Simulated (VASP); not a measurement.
# Li3Mg (P1) in VASP: further runs

The runs below take Li3Mg through single point, with r2SCAN.

Everything below comes from runs of VASP 6.6.1. Logs are shortened: lines on timing, memory, paths and dates and some standing lists are left out, and cuts for length are marked.

### Step 1. The cell of the first run

The typed cell holds 4 atoms: a = 4.893 Å, b = 4.825 Å, c = 4.892 Å, α = 58.94°, β = 60.11°, γ = 59.98°.

### Step 2. Single point, r2SCAN

POSCAR reads:

```
Li3Mg
1.0
   -0.0148000000      3.4684500000      3.4512300000
    3.4380300000      0.0518200000      3.3846000000
    3.4772100000      3.4410100000      0.0126400000
Li Mg
3 1
Direct
    0.2440100000      0.2621900000      0.2428700000
    0.5018348342      0.5160086789      0.4914972326
    0.7650400000      0.7385400000      0.7551800000
    0.9937300000      0.0202500000      0.9843100000
```

INCAR.step1 reads:

```
  PREC = Accurate
  ENCUT = 520
  ISMEAR = -1
  SIGMA = 0.1
  LREAL = False
  LASPH = True
  NELM = 60
  NBANDS = 14
  GGA = PE
  ALGO = Normal
  EDIFF = 1E-4
  LWAVE = True
  LCHARG = False
```

INCAR.step2 reads:

```
  PREC = Accurate
  ENCUT = 520
  EDIFF = 1E-6
  ISMEAR = -1
  SIGMA = 0.1
  LREAL = False
  LASPH = True
  NELM = 60
  ALGO = Normal
  ISIF = 2
  LWAVE = False
  LCHARG = False
  METAGGA = R2SCAN
  LMIXTAU = True
  NBANDS = 14
  ISTART = 1
```

KPOINTS reads:

```
Automatic mesh
0
Gamma
  4 4 4
```

Potentials or basis: VASP PAW PBE potentials, release 64 (Li_sv, Mg).

On the command line:

```
$ cat potpaw_PBE.64/Li_sv/POTCAR potpaw_PBE.64/Mg/POTCAR > POTCAR
$ cp INCAR.step1 INCAR
$ mpirun -np 1 vasp_std > vasp.out
$ cp INCAR.step2 INCAR
$ mpirun -np 1 vasp_std > vasp.out
```

OUTCAR:

```text
PREC = Accurate
   ENCUT = 520
   EDIFF = 1E-6
   ISMEAR = -1
   LREAL = False
   LASPH = True
   NELM = 60
   ISIF = 2
   METAGGA = R2SCAN
   ISTART = 1

 ion  position               nearest neighbor table
   1  0.244  0.262  0.243-   4 2.94   4 2.96   4 2.99   4 3.01
   2  0.502  0.516  0.491-
   3  0.765  0.739  0.755-   4 2.81   4 2.95   4 3.06   4 3.09
   4  0.994  0.020  0.984-   3 2.81   1 2.94   3 2.95   1 2.96   1 2.99   1 3.01   3 3.06   3 3.09

  LATTYP: Found a triclinic cell.
 ALAT       =     8.3004456871
 B/A-ratio  =     0.5759969113
 C/A-ratio  =     0.5894852361
 COS(alpha) =     0.0050119259
 COS(beta)  =     0.3015884808
 COS(gamma) =     0.8587168468

  Lattice vectors:

 A1 = (   3.4136500000,  -6.8058200000,   3.3053300000)
 A2 = (  -0.0391800000,  -3.3891900000,   3.3719600000)
 A3 = (   0.0148000000,  -3.4684500000,  -3.4512300000)

Analysis of symmetry for initial positions (statically):
=====================================================================
 Subroutine PRICEL returns:
 Original cell was already a primitive cell.

 Routine SETGRP: Setting up the symmetry group for a
 triclinic supercell.

 Subroutine GETGRP returns: Found  1 space group operations
 (whereof  1 operations were pure point group operations)
 out of a pool of  2 trial point group operations.

The static configuration has the point symmetry C_1 .

Analysis of symmetry for dynamics (positions and initial velocities):
=====================================================================
 Subroutine PRICEL returns:
 Original cell was already a primitive cell.

 Routine SETGRP: Setting up the symmetry group for a
 triclinic supercell.

 Subroutine GETGRP returns: Found  1 space group operations
 (whereof  1 operations were pure point group operations)
 out of a pool of  2 trial point group operations.

The dynamic configuration has the point symmetry C_1 .

 Subroutine INISYM returns: Found  1 space group operations
 (whereof  1 operations are pure point group operations),
 and found     1 'primitive' translations

----------------------------------------------------------------------------------------

                                     Primitive cell

  volume of cell :      81.0489

  direct lattice vectors                    reciprocal lattice vectors
    -0.014800000  3.468450000  3.451230000    -0.143688419  0.144672033  0.143741709
     3.438030000  0.051820000  3.384600000     0.145984419 -0.148069121  0.149433945
     3.477210000  3.441010000  0.012640000     0.142635791  0.147016495 -0.147138369

  length of vectors
     4.892990186  4.824754165  4.892003575     0.249475525  0.256059406  0.252207292

  position of ions in fractional coordinates (direct lattice)
     0.244010000  0.262190000  0.242870000
     0.501834834  0.516008679  0.491497233
     0.765040000  0.738540000  0.755180000
     0.993730000  0.020250000  0.984310000

  ion indices of the primitive-cell ions
   primitive index   ion index
                 1           1
                 2           2
                 3           3
                 4           4

----------------------------------------------------------------------------------------

 KPOINTS: Automatic mesh

Automatic generation of k-mesh.
 Grid dimensions read from file:
 generate k-points for:    4    4    4

 Generating k-lattice:

  Cartesian coordinates                     Fractional coordinates (reciprocal lattice)
    -0.035922105  0.036168008  0.035935427     0.250000000  0.000000000 -0.000000000
     0.036496105 -0.037017280  0.037358486     0.000000000  0.250000000  0.000000000
     0.035658948  0.036754124 -0.036784592     0.000000000 -0.000000000  0.250000000

  Length of vectors
     0.062368881  0.064014851  0.063051823

  Shift w.r.t. Gamma in fractional coordinates (k-lattice)
     0.000000000  0.000000000  0.000000000

 Subroutine IBZKPT returns following result:
 ===========================================

 Found     36 irreducible k-points:

 Following reciprocal coordinates:
            Coordinates               Weight
  0.000000  0.000000  0.000000      1.000000
  0.250000  0.000000  0.000000      2.000000
  0.500000  0.000000  0.000000      1.000000
 -0.000000  0.250000 -0.000000      2.000000
  0.250000  0.250000 -0.000000      2.000000
  0.500000  0.250000 -0.000000      2.000000
[... 16 lines left out ...]
  0.000000 -0.250000  0.250000      2.000000
  0.250000 -0.250000  0.250000      2.000000
 [... further k-points ...]
   k-points           NKPTS =     36   k-points in BZ     NKDIM =     36   number of bands    NBANDS=     14
   number of dos      NEDOS =    301   number of ions     NIONS =      4
   total plane-waves  NPLWV =  46656
   dimension x,y,z NGX =    36 NGY =   36 NGZ =   36
   dimension x,y,z NGXF=    72 NGYF=   72 NGZF=   72
   ions per type =               3   1
   NGX,Y,Z   is equivalent  to a cutoff of  12.23, 12.40, 12.23 a.u.
   NGXF,Y,Z  is equivalent  to a cutoff of  24.46, 24.81, 24.47 a.u.
 SYSTEM =  unknown system
   PREC   = accura    normal or accurate (medium, high low for compatibility)
   ISTART =      1    job   : 0-new  1-cont  2-samecut
   ICHARG =      0    charge: 1-file 2-atom 10-const
   ISPIN  =      1    spin polarized calculation?
   LNONCOLLINEAR =      F non collinear calculations
   LSORBIT =      F    spin-orbit coupling
   LASPH  =      T    aspherical Exc in radial PAW
   ENCUT  =  520.0 eV  38.22 Ry    6.18 a.u.   9.10  8.97  9.10*2*pi/ulx,y,z
   NELM   =     60;   NELMIN=  2; NELMDL=  0     # of ELM steps
   EDIFF  = 0.1E-05   stopping-criterion for ELM
   LREAL  =      F    real-space projection
   EDIFFG = 0.1E-04   stopping-criterion for IOM
   NSW    =      0    number of steps for IOM
   IBRION =     -1    ionic relax: 0-MD 1-quasi-New 2-CG
   NFREE  =      0    steps in history (QN), initial steepest desc. (CG)
   ISIF   =      2    stress and relaxation
   ISYM   =      2    0-nonsym 1-usesym 2-fastsym
   POTIM  = 0.5000    time-step for ionic-motion
   TEBEG  =    0.0;   TEEND  =   0.0 temperature during run
   PSTRESS=    0.0 pullay stress
   NELECT =      11.0000    total number of electrons
   NUPDOWN=      -1.0000    fix difference up-down
   EMIN   =  10.00;   EMAX   =-10.00  energy-range for DOS
   EFERMI =   0.00;   METHOD = LEGACY
   ISMEAR =    -1;   SIGMA  =   0.10  broadening in eV -4-tet -1-fermi 0-gaus
   EFERMI_NEDOS =   21; number of points for ismear=-14 and -15
   IALGO  =     38    algorithm
   IMIX   =      4    mixing-type and parameters
     AMIX     =   0.40;   BMIX     =  1.00
     AMIX_MAG =   1.60;   BMIX_MAG =  1.00
  volume/ion in A,a.u.               =      20.26       136.74
  Fermi-wavevector in a.u.,A,eV,Ry     =   0.841311  1.589848  9.630266  0.707805
  Thomas-Fermi vector in A             =   1.955835
   LORBIT       =      0    0 simple, 1 ext, 2 COOP (PROOUT), +10 PAW based schemes
   METAGGA = R2SCAN    functional components
   LHFCALC =     F    Hartree Fock is set to
   AEXX    =    0.0000 exact exchange contribution
   IVDW    =     0    specifies the selected vdW correction
   LEPSILON=     F    determine dielectric tensor
   LRPA    =     F    only Hartree local field effects (RPA)
 non-spin polarized calculation
  energy-cutoff  :      520.00
  volume of cell :       81.05
 maximum number of plane-waves:      2196
   NGX = 19   NGY = 17   NGZ = 19

 number of electron      11.0000008 magnetization

 Free energy of the ion-electron system (eV)
  ---------------------------------------------------
  ext. energy  EPLUGINS =         0.00000000
  ---------------------------------------------------
  free energy    TOTEN  =       -11.38370907 eV

  energy without entropy =      -11.30464031  energy(sigma->0) =      -11.34417469

 E-fermi :   1.1009     XC(G=0):  -8.0159

 val. band max:        1.0819244228   @ k =   0.2500   0.5000  -0.0000
 cond. band min:       1.1057414744   @ k =  -0.2500  -0.2500   0.2500
 fundamental gap:      0.0238170516
 Fermi energy:         1.1008699280

 k-point     1 :       0.0000    0.0000    0.0000
  band No.  band energies     occupation
      1     -46.8011      2.00000
      2     -46.6436      2.00000
      3     -46.6254      2.00000
      4      -3.8159      2.00000
      5       4.0890      0.00000
      6       4.1696      0.00000
      7       4.2627      0.00000
      8       4.2866      0.00000
      9       4.4358      0.00000
     10       4.6018      0.00000
     11       6.8072      0.00000
     12       7.0552      0.00000
     13       7.2362      0.00000
     14       8.2443      0.00000

 k-point     2 :       0.2500    0.0000    0.0000
  band No.  band energies     occupation
      1     -46.8007      2.00000
      2     -46.6437      2.00000
      3     -46.6258      2.00000
      4      -3.3134      2.00000
      5       0.9264      1.70258
      6       3.2679      0.00000
      7       3.4131      0.00000
      8       4.8419      0.00000
      9       5.0025      0.00000
     10       6.2172      0.00000
     11       6.5418      0.00000
     12       6.6996      0.00000
     13       7.3553      0.00000
     14      10.0000      0.00000

 k-point     3 :       0.5000    0.0000    0.0000
  band No.  band energies     occupation
      1     -46.8004      2.00000
      2     -46.6437      2.00000
      3     -46.6260      2.00000
      4      -2.1845      2.00000
      5      -1.1992      2.00000
      6       3.4042      0.00000
      7       3.4492      0.00000
      8       3.6125      0.00000
      9       3.7135      0.00000
     10       6.2116      0.00000
     11       7.7598      0.00000
     12       9.5546      0.00000
     13       9.6503      0.00000
     14      10.3455      0.00000
[... 324 lines left out ...]
 k-point    23 :       0.0000   -0.2500    0.2500
  band No.  band energies     occupation
      1     -46.8004      2.00000
      2     -46.6437      2.00000
      3     -46.6261      2.00000
      4      -2.4225      2.00000
      5       0.3019      1.99932
      6       0.6775      1.97142
      7       2.6411      0.00000
      8       4.4720      0.00000
      9       5.8068      0.00000
     10       5.9842      0.00000
     11       7.7648      0.00000
     12       8.1956      0.00000
     13       8.6488      0.00000
     14      10.2978      0.00000

 k-point    24 :       0.2500   -0.2500    0.2500
  band No.  band energies     occupation
      1     -46.8003      2.00000
      2     -46.6438      2.00000
      3     -46.6261      2.00000
      4      -1.9494      2.00000
      5      -0.2915      2.00000
      6       1.0430      1.28152
      7       1.5354      0.02560
      8       3.8125      0.00000
      9       6.1377      0.00000
     10       6.4145      0.00000
     11       7.9298      0.00000
     12       9.2550      0.00000
     13       9.8947      0.00000
     14      11.0288      0.00000

 [... further k-points ...]
[... 5 lines left out ...]
  --------------------------------------------------------------------------------------
  -------------------------------------------------------------------------------------
  Total        0.2315409      0.0091924     -0.0341821     -0.1130822     -0.2133056      0.2571870
  in kB        4.5771089      0.1817158     -0.6757128     -2.2354121     -4.2166332      5.0840818
  external PRESSURE =       1.3610373 kB  Pullay stress =       0.0000000 kB

 VOLUME and BASIS-vectors are now :
 -----------------------------------------------------------------------------
  energy-cutoff  :      520.00
  volume of cell :       81.05
      direct lattice vectors                 reciprocal lattice vectors
    -0.014800000  3.468450000  3.451230000    -0.143688419  0.144672033  0.143741709
     3.438030000  0.051820000  3.384600000     0.145984419 -0.148069121  0.149433945
     3.477210000  3.441010000  0.012640000     0.142635791  0.147016495 -0.147138369

 POSITION                                       TOTAL-FORCE (eV/Angst)
 -----------------------------------------------------------------------------------
      1.74232      1.69564      1.73261        -0.054788      0.040925      0.034120
      3.47567      3.45858      3.48464        -0.027576      0.029963     -0.049924
      5.15372      5.29036      5.14954         0.144423     -0.287711      0.102973
      3.47757      6.83477      3.51057        -0.062058      0.216823     -0.087169
 -----------------------------------------------------------------------------------
    total drift:                                0.016297     -0.014030     -0.013896

  FREE ENERGIE OF THE ION-ELECTRON SYSTEM (eV)
  ---------------------------------------------------
  free  energy   TOTEN  =       -11.3837090673 eV

  energy  without entropy=      -11.3046403068  energy(sigma->0) =      -11.34417469
```

It took 87 s on 1 thread of Intel Xeon 6975P-C (Granite Rapids), shared host; peak memory 0.22 GiB.

Results:

```
Free energy   : -11.3837 eV
Largest force : 0.338 eV/Å
```

Forces on the atoms (eV/Å):
```
Li  -0.055  0.041  0.034
Li  -0.028  0.030 -0.050
Li   0.144 -0.288  0.103
Mg  -0.062  0.217 -0.087
```

Caveat: the k points lie up to 0.40 Å⁻¹ apart; the cutoff is under 1.25 times the usual one of these potentials, so pressure, stress and relaxed cells hold a basis-set (Pulay) error; the PAW data sets were made with another functional, which shifts forces and pressure a little.

### Step 3. Single point, r2SCAN

Edit POSCAR of step 2 so:

```diff
@@ -9,3 +9,3 @@
     0.2440100000      0.2621900000      0.2428700000
-    0.5018348342      0.5160086789      0.4914972326
+    0.4960851658      0.5100313211      0.4973827674
     0.7650400000      0.7385400000      0.7551800000
```

INCAR.step1 reads:

```
SYSTEM = Li3Mg
PREC = Accurate
ENCUT = 520
ISMEAR = -1
SIGMA = 0.1
LREAL = .False.
LASPH = .True.
NELM = 100
NBANDS = 14
GGA = PE
ALGO = Normal
EDIFF = 1E-4
LWAVE = .True.
LCHARG = .False.
```

INCAR.step2 reads:

```
SYSTEM = Li3Mg
PREC = Accurate
ENCUT = 520
EDIFF = 1E-6
ISMEAR = -1
SIGMA = 0.1
LREAL = .False.
LASPH = .True.
NELM = 100
ALGO = Normal
ISIF = 2
LWAVE = .False.
LCHARG = .False.
METAGGA = R2SCAN
LMIXTAU = .True.
NBANDS = 14
ISTART = 1
```

KPOINTS reads:

```
regular mesh
0
Gamma
  4 4 4
  0 0 0
```

Potentials or basis: VASP PAW PBE potentials, release 64 (Li_sv, Mg).

On the command line:

```
$ cat potpaw_PBE.64/Li_sv/POTCAR potpaw_PBE.64/Mg/POTCAR > POTCAR
$ cp INCAR.step1 INCAR
$ mpirun -np 1 vasp_std > vasp.out
$ cp INCAR.step2 INCAR
$ mpirun -np 1 vasp_std > vasp.out
```

Wall time 81 s (1 thread of Intel Xeon 6975P-C (Granite Rapids), shared host); peak memory 0.23 GiB.

The run converged. Its results:

- Free energy: -11.3850 eV
- Largest force: 0.339 eV/Å

Forces on the atoms (eV/Å):
```
Li  -0.051  0.039  0.002
Li  -0.043  0.042  0.026
Li   0.152 -0.294  0.072
Mg  -0.058  0.213 -0.100
```

Levels at points of the mesh, in eV from the Fermi level:
```
           k point  band 2  band 3  band 4  band 5  band 6  band 7  band 8  band 9  band 10  band 11
(0.00, 0.00, 0.00)  -47.74  -47.73   -4.92    2.98    3.08    3.16    3.21    3.32     3.49     5.71
(0.50, 0.00, 0.00)  -47.74  -47.73   -3.29   -2.30    2.30    2.33    2.53    2.61     5.11     6.66
(0.00, 0.50, 0.00)  -47.74  -47.73   -3.17   -2.21    2.12    2.26    2.31    2.45     4.83     6.49
(0.50, 0.50, 0.00)  -47.74  -47.73   -2.47   -1.60   -0.17   -0.09    2.15    2.93     8.56     8.82
(0.00, 0.00, 0.50)  -47.74  -47.73   -3.24   -2.27    2.23    2.30    2.45    2.54     4.99     6.58
(0.50, 0.00, 0.50)  -47.74  -47.73   -2.50   -1.62   -0.18   -0.03    2.19    2.97     8.50     8.88
(0.00, 0.50, 0.50)  -47.74  -47.73   -2.57   -1.67   -0.16    0.08    2.25    3.03     8.69     8.89
(0.50, 0.50, 0.50)  -47.74  -47.73   -3.27   -2.28    2.26    2.30    2.44    2.65     5.03     6.63
```

Caveat: the k points lie up to 0.40 Å⁻¹ apart; the cutoff is under 1.25 times the usual one of these potentials, so pressure, stress and relaxed cells hold a basis-set (Pulay) error; the PAW data sets were made with another functional, which shifts forces and pressure a little.

### Step 4. Single point, r2SCAN

This run uses another cell than the first one, of 20.36 Å³/atom, 1.005 times its volume.

POSCAR reads:

```
Li3Mg
1.0
   -0.0148246257      3.4742211421      3.4569724898
    3.4437505264      0.0519062231      3.3902316244
    3.4829957178      3.4467354848      0.0126610317
Li Mg
3 1
Direct
    0.2440100000      0.2621900000      0.2428700000
    0.4989600000      0.5130200000      0.4944400000
    0.7650400000      0.7385400000      0.7551800000
    0.9937300000      0.0202500000      0.9843100000
```

INCAR.step1 reads:

```
ALGO     = Normal         # electronic algorithm
EDIFF    = 1E-4           # SCF threshold, eV
ENCUT    = 520            # plane-wave cutoff, eV
GGA      = PE             # functional
ISMEAR   = -1             # smearing method
LASPH    = True           # aspherical terms in the spheres
LCHARG   = False          # write CHGCAR
LREAL    = False          # projectors in reciprocal space
LWAVE    = True           # write WAVECAR
NBANDS   = 14             # bands
NELM     = 60             # most SCF steps
PREC     = Accurate       # precision mode
SIGMA    = 0.1            # smearing width, eV
```

INCAR.step2 reads:

```
ALGO     = Normal         # electronic algorithm
EDIFF    = 1E-6           # SCF threshold, eV
ENCUT    = 520            # plane-wave cutoff, eV
ISIF     = 2              # what is computed and relaxed
ISMEAR   = -1             # smearing method
ISTART   = 1            
LASPH    = True           # aspherical terms in the spheres
LCHARG   = False          # write CHGCAR
LMIXTAU  = True         
LREAL    = False          # projectors in reciprocal space
LWAVE    = False          # write WAVECAR
METAGGA  = R2SCAN         # meta-GGA
NBANDS   = 14             # bands
NELM     = 60             # most SCF steps
PREC     = Accurate       # precision mode
SIGMA    = 0.1            # smearing width, eV
```

KPOINTS reads:

```
k-points
0
Gamma
  4 4 4
```

On the command line:

```
$ cat potpaw_PBE.64/Li_sv/POTCAR potpaw_PBE.64/Mg/POTCAR > POTCAR
$ cp INCAR.step1 INCAR
$ mpirun -np 1 vasp_std > vasp.out
$ cp INCAR.step2 INCAR
$ mpirun -np 1 vasp_std > vasp.out
```

It took 73 s on 1 thread of Intel Xeon 6975P-C (Granite Rapids), shared host; peak memory 0.22 GiB.

It converged, with:

```yaml
Free_energy: -11.3855 eV
Largest_force: 0.347 eV/Å
```

Forces on the atoms (eV/Å):
```
Li  -0.049  0.031  0.023
Li  -0.050  0.060 -0.020
Li   0.154 -0.298  0.088
Mg  -0.055  0.207 -0.090
```

Levels at points of the mesh, in eV from the Fermi level:
```csv
k point,band 3,band 4,band 5,band 6,band 7,band 8,band 9,band 10
"(0.00, 0.00, 0.00)",-47.73,-4.91,2.98,3.07,3.15,3.19,3.32,3.48
"(0.50, 0.00, 0.00)",-47.74,-3.28,-2.29,2.30,2.34,2.51,2.61,5.09
"(0.00, 0.50, 0.00)",-47.74,-3.17,-2.21,2.11,2.25,2.32,2.45,4.80
"(0.50, 0.50, 0.00)",-47.74,-2.47,-1.59,-0.16,-0.08,2.14,2.92,8.53
"(0.00, 0.00, 0.50)",-47.74,-3.23,-2.26,2.22,2.30,2.44,2.54,4.97
"(0.50, 0.00, 0.50)",-47.74,-2.50,-1.62,-0.18,-0.03,2.18,2.96,8.48
"(0.00, 0.50, 0.50)",-47.74,-2.56,-1.66,-0.16,0.08,2.23,3.02,8.67
"(0.50, 0.50, 0.50)",-47.74,-3.26,-2.28,2.27,2.30,2.43,2.65,5.01
```

Caveat: the k points lie up to 0.40 Å⁻¹ apart; the cutoff is under 1.25 times the usual one of these potentials, so pressure, stress and relaxed cells hold a basis-set (Pulay) error; the PAW data sets were made with another functional, which shifts forces and pressure a little.
